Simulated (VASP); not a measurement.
# ErB2 (P6/mmm) in VASP: single point with PBEsol+U

Aim: the single point of ErB2 with PBEsol+U.

Program: VASP 6.6.1. These are calculated values, not measurements. Logs are shortened: lines on timing, memory, paths and dates and some standing lists are left out, and cuts for length are marked.

### 1 The cell of the first run

The structure is hexagonal, space group P6/mmm (No. 191). The conventional cell has a = 3.280 Å, b = 3.280 Å, c = 3.790 Å, α = 90.00°, β = 90.00°, γ = 120.00°. Er (site symmetry 6/mmm) has 12 B at 2.68 Å and 6 Er at 3.28 Å within 3.5 Å. B (site symmetry -6m2) has 3 B at 1.89 Å within 2.5 Å.

### 2 Single point, PBEsol+U, collinear spin, ferromagnetic start

INCAR reads:

```
ALGO = Normal
EDIFF = 1E-7
ENCUT = 520
GGA = PS
ISIF = 2
ISMEAR = -1
ISPIN = 2
LASPH = True
LCHARG = True
LDAU = True
LDAUJ = 0 0
LDAUL = 3 -1
LDAUPRINT = 1
LDAUTYPE = 2
LDAUU = 6 0
LELF = True
LMAXMIX = 6
LORBIT = 11
LREAL = False
LVHAR = True
LWAVE = False
MAGMOM = 3 0 0
NBANDS = 25
NELM = 150
PREC = Accurate
SIGMA = 0.15
```

KPOINTS reads:

```
k-points
0
Gamma
  12 12 10
```

POSCAR reads:

```
ErB2
1.0
    3.2800000000      0.0000000000      0.0000000000
   -1.6400000000      2.8405633244      0.0000000000
    0.0000000000      0.0000000000      3.7900000000
Er B
1 2
Direct
    0.0000000000      0.0000000000      0.0000000000
    0.3333333333      0.6666666667      0.5000000000
    0.6666666667      0.3333333333      0.5000000000
```

Potentials or basis: VASP PAW PBE potentials, release 64 (Er, B).

Run with:

```sh
> cat potpaw_PBE.64/Er/POTCAR potpaw_PBE.64/B/POTCAR > POTCAR
> mpirun -np 1 vasp_std > vasp.out
```

OUTCAR:

```text
EDIFF = 1E-7
   ENCUT = 520
   GGA = PS
   ISIF = 2
   ISMEAR = -1
   ISPIN = 2
   LASPH = True
   LORBIT = 11
   LREAL = False
   NELM = 150
   PREC = Accurate

 ion  position               nearest neighbor table
   1  0.000  0.000  0.000-   2 2.68   3 2.68   2 2.68   3 2.68   2 2.68   2 2.68   3 2.68   3 2.68
                             3 2.68   3 2.68   2 2.68   2 2.68
   2  0.333  0.667  0.500-   3 1.89   3 1.89   3 1.89   1 2.68   1 2.68   1 2.68   1 2.68   1 2.68
                             1 2.68
   3  0.667  0.333  0.500-   2 1.89   2 1.89   2 1.89   1 2.68   1 2.68   1 2.68   1 2.68   1 2.68
                             1 2.68

  LATTYP: Found a hexagonal cell.
 ALAT       =     3.2800000000
 C/A-ratio  =     1.1554878049

  Lattice vectors:

 A1 = (   3.2800000000,   0.0000000000,   0.0000000000)
 A2 = (  -1.6400000000,   2.8405633244,   0.0000000000)
 A3 = (   0.0000000000,   0.0000000000,   3.7900000000)

Analysis of symmetry for initial positions (statically):
=====================================================================
 Subroutine PRICEL returns:
 Original cell was already a primitive cell.

 Routine SETGRP: Setting up the symmetry group for a
 hexagonal supercell.

 Subroutine GETGRP returns: Found 24 space group operations
 (whereof 24 operations were pure point group operations)
 out of a pool of 24 trial point group operations.

The static configuration has the point symmetry D_6h.

Analysis of symmetry for dynamics (positions and initial velocities):
=====================================================================
 Subroutine PRICEL returns:
 Original cell was already a primitive cell.

 Routine SETGRP: Setting up the symmetry group for a
 hexagonal supercell.

 Subroutine GETGRP returns: Found 24 space group operations
 (whereof 24 operations were pure point group operations)
 out of a pool of 24 trial point group operations.

The dynamic configuration has the point symmetry D_6h.

Analysis of structural, dynamic, and magnetic symmetry:
=====================================================================
 Subroutine PRICEL returns:
 Original cell was already a primitive cell.

 Routine SETGRP: Setting up the symmetry group for a
 hexagonal supercell.

 Subroutine GETGRP returns: Found 24 space group operations
 (whereof 24 operations were pure point group operations)
 out of a pool of 24 trial point group operations.

The overall configuration has the point symmetry D_6h.

 Subroutine INISYM returns: Found 24 space group operations
 (whereof 24 operations are pure point group operations),
 and found     1 'primitive' translations

----------------------------------------------------------------------------------------

                                     Primitive cell

  volume of cell :      35.3116

  direct lattice vectors                    reciprocal lattice vectors
     3.280000000  0.000000000  0.000000000     0.304878049  0.176021424  0.000000000
    -1.640000000  2.840563324  0.000000000     0.000000000  0.352042847  0.000000000
     0.000000000  0.000000000  3.790000000     0.000000000  0.000000000  0.263852243

  length of vectors
     3.280000000  3.280000000  3.790000000     0.352042847  0.352042847  0.263852243

  position of ions in fractional coordinates (direct lattice)
     0.000000000  0.000000000  0.000000000
     0.333333333  0.666666667  0.500000000
     0.666666667  0.333333333  0.500000000

  ion indices of the primitive-cell ions
   primitive index   ion index
                 1           1
                 2           2
                 3           3

[... 73 lines left out ...]
   EDIFFG = 0.1E-05   stopping-criterion for IOM
   NSW    =      0    number of steps for IOM
   IBRION =     -1    ionic relax: 0-MD 1-quasi-New 2-CG
   NFREE  =      0    steps in history (QN), initial steepest desc. (CG)
   ISIF   =      2    stress and relaxation
   ISYM   =      2    0-nonsym 1-usesym 2-fastsym
   POTIM  = 0.5000    time-step for ionic-motion
   TEBEG  =    0.0;   TEEND  =   0.0 temperature during run
   PSTRESS=    0.0 pullay stress
   NELECT =      28.0000    total number of electrons
   NUPDOWN=      -1.0000    fix difference up-down
   EMIN   =  10.00;   EMAX   =-10.00  energy-range for DOS
   EFERMI =   0.00;   METHOD = LEGACY
   ISMEAR =    -1;   SIGMA  =   0.15  broadening in eV -4-tet -1-fermi 0-gaus
   EFERMI_NEDOS =   21; number of points for ismear=-14 and -15
   IALGO  =     38    algorithm
   IMIX   =      4    mixing-type and parameters
     AMIX     =   0.40;   BMIX     =  1.00
     AMIX_MAG =   1.60;   BMIX_MAG =  1.00
  volume/ion in A,a.u.               =      11.77        79.43
  Fermi-wavevector in a.u.,A,eV,Ry     =   1.515264  2.863434 31.239320  2.296025
  Thomas-Fermi vector in A             =   2.624811
   LORBIT       =     11    0 simple, 1 ext, 2 COOP (PROOUT), +10 PAW based schemes
 LDA+U is selected, type is set to LDAUTYPE =  2
   angular momentum for each species LDAUL =     3   -1
   U (eV)           for each species LDAUU =   6.0  0.0
   J (eV)           for each species LDAUJ =   0.0  0.0
   GGA     = PS    functional components
   LHFCALC =     F    Hartree Fock is set to
   AEXX    =    0.0000 exact exchange contribution
   IVDW    =     0    specifies the selected vdW correction
   LEPSILON=     F    determine dielectric tensor
   LRPA    =     F    only Hartree local field effects (RPA)
 spin polarized calculation
  energy-cutoff  :      520.00
  volume of cell :       35.31
 maximum number of plane-waves:       972
   NGX = 13   NGY = 13   NGZ = 15

atom =   1  type =  1  l = 3

 onsite density matrix

spin component  1

  0.9913 -0.0000 -0.0000  0.0000 -0.0000  0.0000  0.0000
 -0.0000  0.9907  0.0000 -0.0000  0.0000  0.0000  0.0000
 -0.0000  0.0000  0.9905  0.0000  0.0000 -0.0000 -0.0000
  0.0000 -0.0000  0.0000  0.9927 -0.0000 -0.0000  0.0000
 -0.0000  0.0000  0.0000 -0.0000  0.9905 -0.0000 -0.0000
  0.0000  0.0000 -0.0000 -0.0000 -0.0000  0.9907 -0.0000
  0.0000  0.0000 -0.0000  0.0000 -0.0000 -0.0000  0.9907

spin component  2

  0.0033 -0.0000 -0.0000  0.0000 -0.0000 -0.0000 -0.0000
 -0.0000  0.6639 -0.0000 -0.0000 -0.0000 -0.0000  0.0000
 -0.0000 -0.0000  0.9857 -0.0000 -0.0000  0.0000 -0.0000
  0.0000 -0.0000 -0.0000  0.0038  0.0000 -0.0000  0.0000
 -0.0000 -0.0000 -0.0000  0.0000  0.9857  0.0000 -0.0000
 -0.0000 -0.0000  0.0000 -0.0000  0.0000  0.6639  0.0000
 -0.0000  0.0000 -0.0000  0.0000 -0.0000  0.0000  0.9876

 occupancies and eigenvectors

  o =  0.0033  v =  0.0000  0.0000  0.0000  0.0000  0.0000  0.0000  0.0000  1.0000  0.0000  0.0000  0.0000  0.0000  0.0000  0.0000      0.0000  0.0000  0.0000  0.0000  0.0000  0.0000  0.0000  0.0000  0.0000  0.0000  0.0000  0.0000  0.0000  0.0000
  o =  0.0038  v =  0.0000  0.0000  0.0000  0.0000  0.0000  0.0000  0.0000 -0.0000  0.0000  0.0000  1.0000  0.0000  0.0000  0.0000      0.0000  0.0000  0.0000  0.0000  0.0000  0.0000  0.0000  0.0000  0.0000  0.0000  0.0000  0.0000  0.0000  0.0000
  o =  0.6639  v =  0.0000  0.0000  0.0000  0.0000  0.0000  0.0000  0.0000  0.0000  0.2797  0.0000  0.0000  0.0000 -0.9601  0.0000      0.0000  0.0000  0.0000  0.0000  0.0000  0.0000  0.0000  0.0000  0.0000  0.0000  0.0000  0.0000  0.0000  0.0000
  o =  0.6639  v =  0.0000  0.0000  0.0000  0.0000  0.0000  0.0000  0.0000 -0.0000  0.9601  0.0000 -0.0000 -0.0000  0.2797 -0.0000      0.0000  0.0000  0.0000  0.0000  0.0000  0.0000  0.0000  0.0000  0.0000  0.0000  0.0000  0.0000  0.0000  0.0000
  o =  0.9857  v =  0.0000  0.0000  0.0000  0.0000  0.0000  0.0000  0.0000  0.0000  0.0000 -1.0000  0.0000 -0.0000 -0.0000 -0.0000      0.0000  0.0000  0.0000  0.0000  0.0000  0.0000  0.0000  0.0000  0.0000  0.0000  0.0000  0.0000  0.0000  0.0000
  o =  0.9857  v =  0.0000  0.0000  0.0000  0.0000  0.0000  0.0000  0.0000  0.0000 -0.0000  0.0000 -0.0000 -1.0000 -0.0000 -0.0000      0.0000  0.0000  0.0000  0.0000  0.0000  0.0000  0.0000  0.0000  0.0000  0.0000  0.0000  0.0000  0.0000  0.0000
  o =  0.9876  v =  0.0000  0.0000  0.0000  0.0000  0.0000  0.0000  0.0000 -0.0000  0.0000 -0.0000  0.0000 -0.0000  0.0000  1.0000      0.0000  0.0000  0.0000  0.0000  0.0000  0.0000  0.0000  0.0000  0.0000  0.0000  0.0000  0.0000  0.0000  0.0000
  o =  0.9905  v =  0.0000  0.0000  1.0000 -0.0000 -0.0000  0.0000 -0.0000  0.0000  0.0000  0.0000  0.0000  0.0000  0.0000  0.0000      0.0000  0.0000  0.0000  0.0000  0.0000  0.0000  0.0000  0.0000  0.0000  0.0000  0.0000  0.0000  0.0000  0.0000
  o =  0.9905  v =  0.0000 -0.0000  0.0000 -0.0000  1.0000 -0.0000  0.0000  0.0000  0.0000  0.0000  0.0000  0.0000  0.0000  0.0000      0.0000  0.0000  0.0000  0.0000  0.0000  0.0000  0.0000  0.0000  0.0000  0.0000  0.0000  0.0000  0.0000  0.0000
  o =  0.9907  v = -0.0000  0.2337 -0.0000  0.0000  0.0000  0.9723  0.0000  0.0000  0.0000  0.0000  0.0000  0.0000  0.0000  0.0000      0.0000  0.0000  0.0000  0.0000  0.0000  0.0000  0.0000  0.0000  0.0000  0.0000  0.0000  0.0000  0.0000  0.0000
  o =  0.9907  v =  0.0000  0.9723 -0.0000 -0.0000  0.0000 -0.2337  0.0000  0.0000  0.0000  0.0000  0.0000  0.0000  0.0000  0.0000      0.0000  0.0000  0.0000  0.0000  0.0000  0.0000  0.0000  0.0000  0.0000  0.0000  0.0000  0.0000  0.0000  0.0000
  o =  0.9907  v =  0.0000  0.0000  0.0000 -0.0000  0.0000  0.0000 -1.0000  0.0000  0.0000  0.0000  0.0000  0.0000  0.0000  0.0000      0.0000  0.0000  0.0000  0.0000  0.0000  0.0000  0.0000  0.0000  0.0000  0.0000  0.0000  0.0000  0.0000  0.0000
  o =  0.9913  v =  1.0000 -0.0000 -0.0000 -0.0000 -0.0000  0.0000  0.0000  0.0000  0.0000  0.0000  0.0000  0.0000  0.0000  0.0000      0.0000  0.0000  0.0000  0.0000  0.0000  0.0000  0.0000  0.0000  0.0000  0.0000  0.0000  0.0000  0.0000  0.0000
  o =  0.9927  v = -0.0000  0.0000 -0.0000 -1.0000 -0.0000  0.0000  0.0000  0.0000  0.0000  0.0000  0.0000  0.0000  0.0000  0.0000      0.0000  0.0000  0.0000  0.0000  0.0000  0.0000  0.0000  0.0000  0.0000  0.0000  0.0000  0.0000  0.0000  0.0000

 number of electron      27.9999995 magnetization       2.7333064

 Free energy of the ion-electron system (eV)
  ---------------------------------------------------
  ext. energy  EPLUGINS =         0.00000000
  ---------------------------------------------------
  free energy    TOTEN  =       -19.25141647 eV

  energy without entropy =      -19.02807701  energy(sigma->0) =      -19.13974674

 E-fermi :   4.1866     XC(G=0): -12.2389

 val. band max:        4.1843259886   @ k =   0.2500   0.0000   0.4000
 cond. band min:       4.1866845525   @ k =   0.2500   0.0000   0.5000
 fundamental gap:      0.0023585639
 Fermi energy:         4.1865827143

 spin component 1

 k-point     1 :       0.0000    0.0000    0.0000
  band No.  band energies     occupation
      1     -44.1151      1.00000
      2     -18.0744      1.00000
      3     -17.8451      1.00000
      4     -17.8451      1.00000
      5      -6.7119      1.00000
      6      -1.1841      1.00000
[... 1337 lines left out ...]
     24      16.2662      0.00000
     25      16.8981      0.00000

 [... further k-points ...]

------------------------ aborting loop because EDIFF is reached ----------------------------------------

  FORCE on cell =-STRESS in cart. coord.  units (eV):
  Direction    XX          YY          ZZ          XY          YZ          ZX
  --------------------------------------------------------------------------------------
  -------------------------------------------------------------------------------------
  Total       -0.7356811     -0.7356811      0.5591772      0.0000000      0.0000000      0.0000000
  in kB      -33.3797155    -33.3797155     25.3712879      0.0000000      0.0000000      0.0000000
  external PRESSURE =     -13.7960477 kB  Pullay stress =       0.0000000 kB

 VOLUME and BASIS-vectors are now :
 -----------------------------------------------------------------------------
  energy-cutoff  :      520.00
  volume of cell :       35.31
      direct lattice vectors                 reciprocal lattice vectors
     3.280000000  0.000000000  0.000000000     0.304878049  0.176021424  0.000000000
    -1.640000000  2.840563324  0.000000000     0.000000000  0.352042847  0.000000000
     0.000000000  0.000000000  3.790000000     0.000000000  0.000000000  0.263852243

 POSITION                                       TOTAL-FORCE (eV/Angst)
 -----------------------------------------------------------------------------------
      0.00000      0.00000      0.00000         0.000000      0.000000      0.000000
     -0.00000      1.89371      1.89500         0.000000      0.000000      0.000000
      1.64000      0.94685      1.89500        -0.000000     -0.000000      0.000000
 -----------------------------------------------------------------------------------
    total drift:                               -0.000000      0.000000     -0.000000

  FREE ENERGIE OF THE ION-ELECTRON SYSTEM (eV)
  ---------------------------------------------------
  free  energy   TOTEN  =       -19.2514164676 eV

  energy  without entropy=      -19.0280770123  energy(sigma->0) =      -19.13974674

 total charge

# of ion       s       p       d       f       tot
--------------------------------------------------
    1        2.088   5.850   0.584  11.222  19.744
    2        0.660   1.136   0.000   0.000   1.796
    3        0.660   1.136   0.000   0.000   1.796
--------------------------------------------------
tot          3.408   8.121   0.584  11.222  23.336

 magnetization (x)

# of ion       s       p       d       f       tot
--------------------------------------------------
    1        0.001  -0.017   0.041   2.642   2.667
    2       -0.002   0.005   0.000   0.000   0.003
    3       -0.002   0.005   0.000   0.000   0.003
--------------------------------------------------
tot         -0.002  -0.008   0.041   2.642   2.673
```

It took 38 min on 1 thread of AMD EPYC, shared host; peak memory 0.27 GiB.

Results:

* Free energy: -19.2514 eV
* Pressure: -1.4 GPa
* Net moment: 2.73 μB per cell
* Site moments: Er +2.67; B +0.00 μB
* Valence electrons inside the program's atomic spheres: Er 19.74; B 1.80

Eigenvalues of the final occupation matrices:
| site | spin | trace | eigenvalues |
| --- | --- | --- | --- |
| site 1 f | 1 | 6.94 | 0.99 0.99 0.99 0.99 0.99 0.99 0.99 |
| site 1 f | 2 | 4.29 | 0.00 0.00 0.66 0.66 0.99 0.99 0.99 |

Caveat: the magnetic or orbital state may not be the lowest; the PAW data sets were made with another functional, which shifts forces and pressure a little; spin-orbit coupling is left out, which moves the levels of the heavy elements.
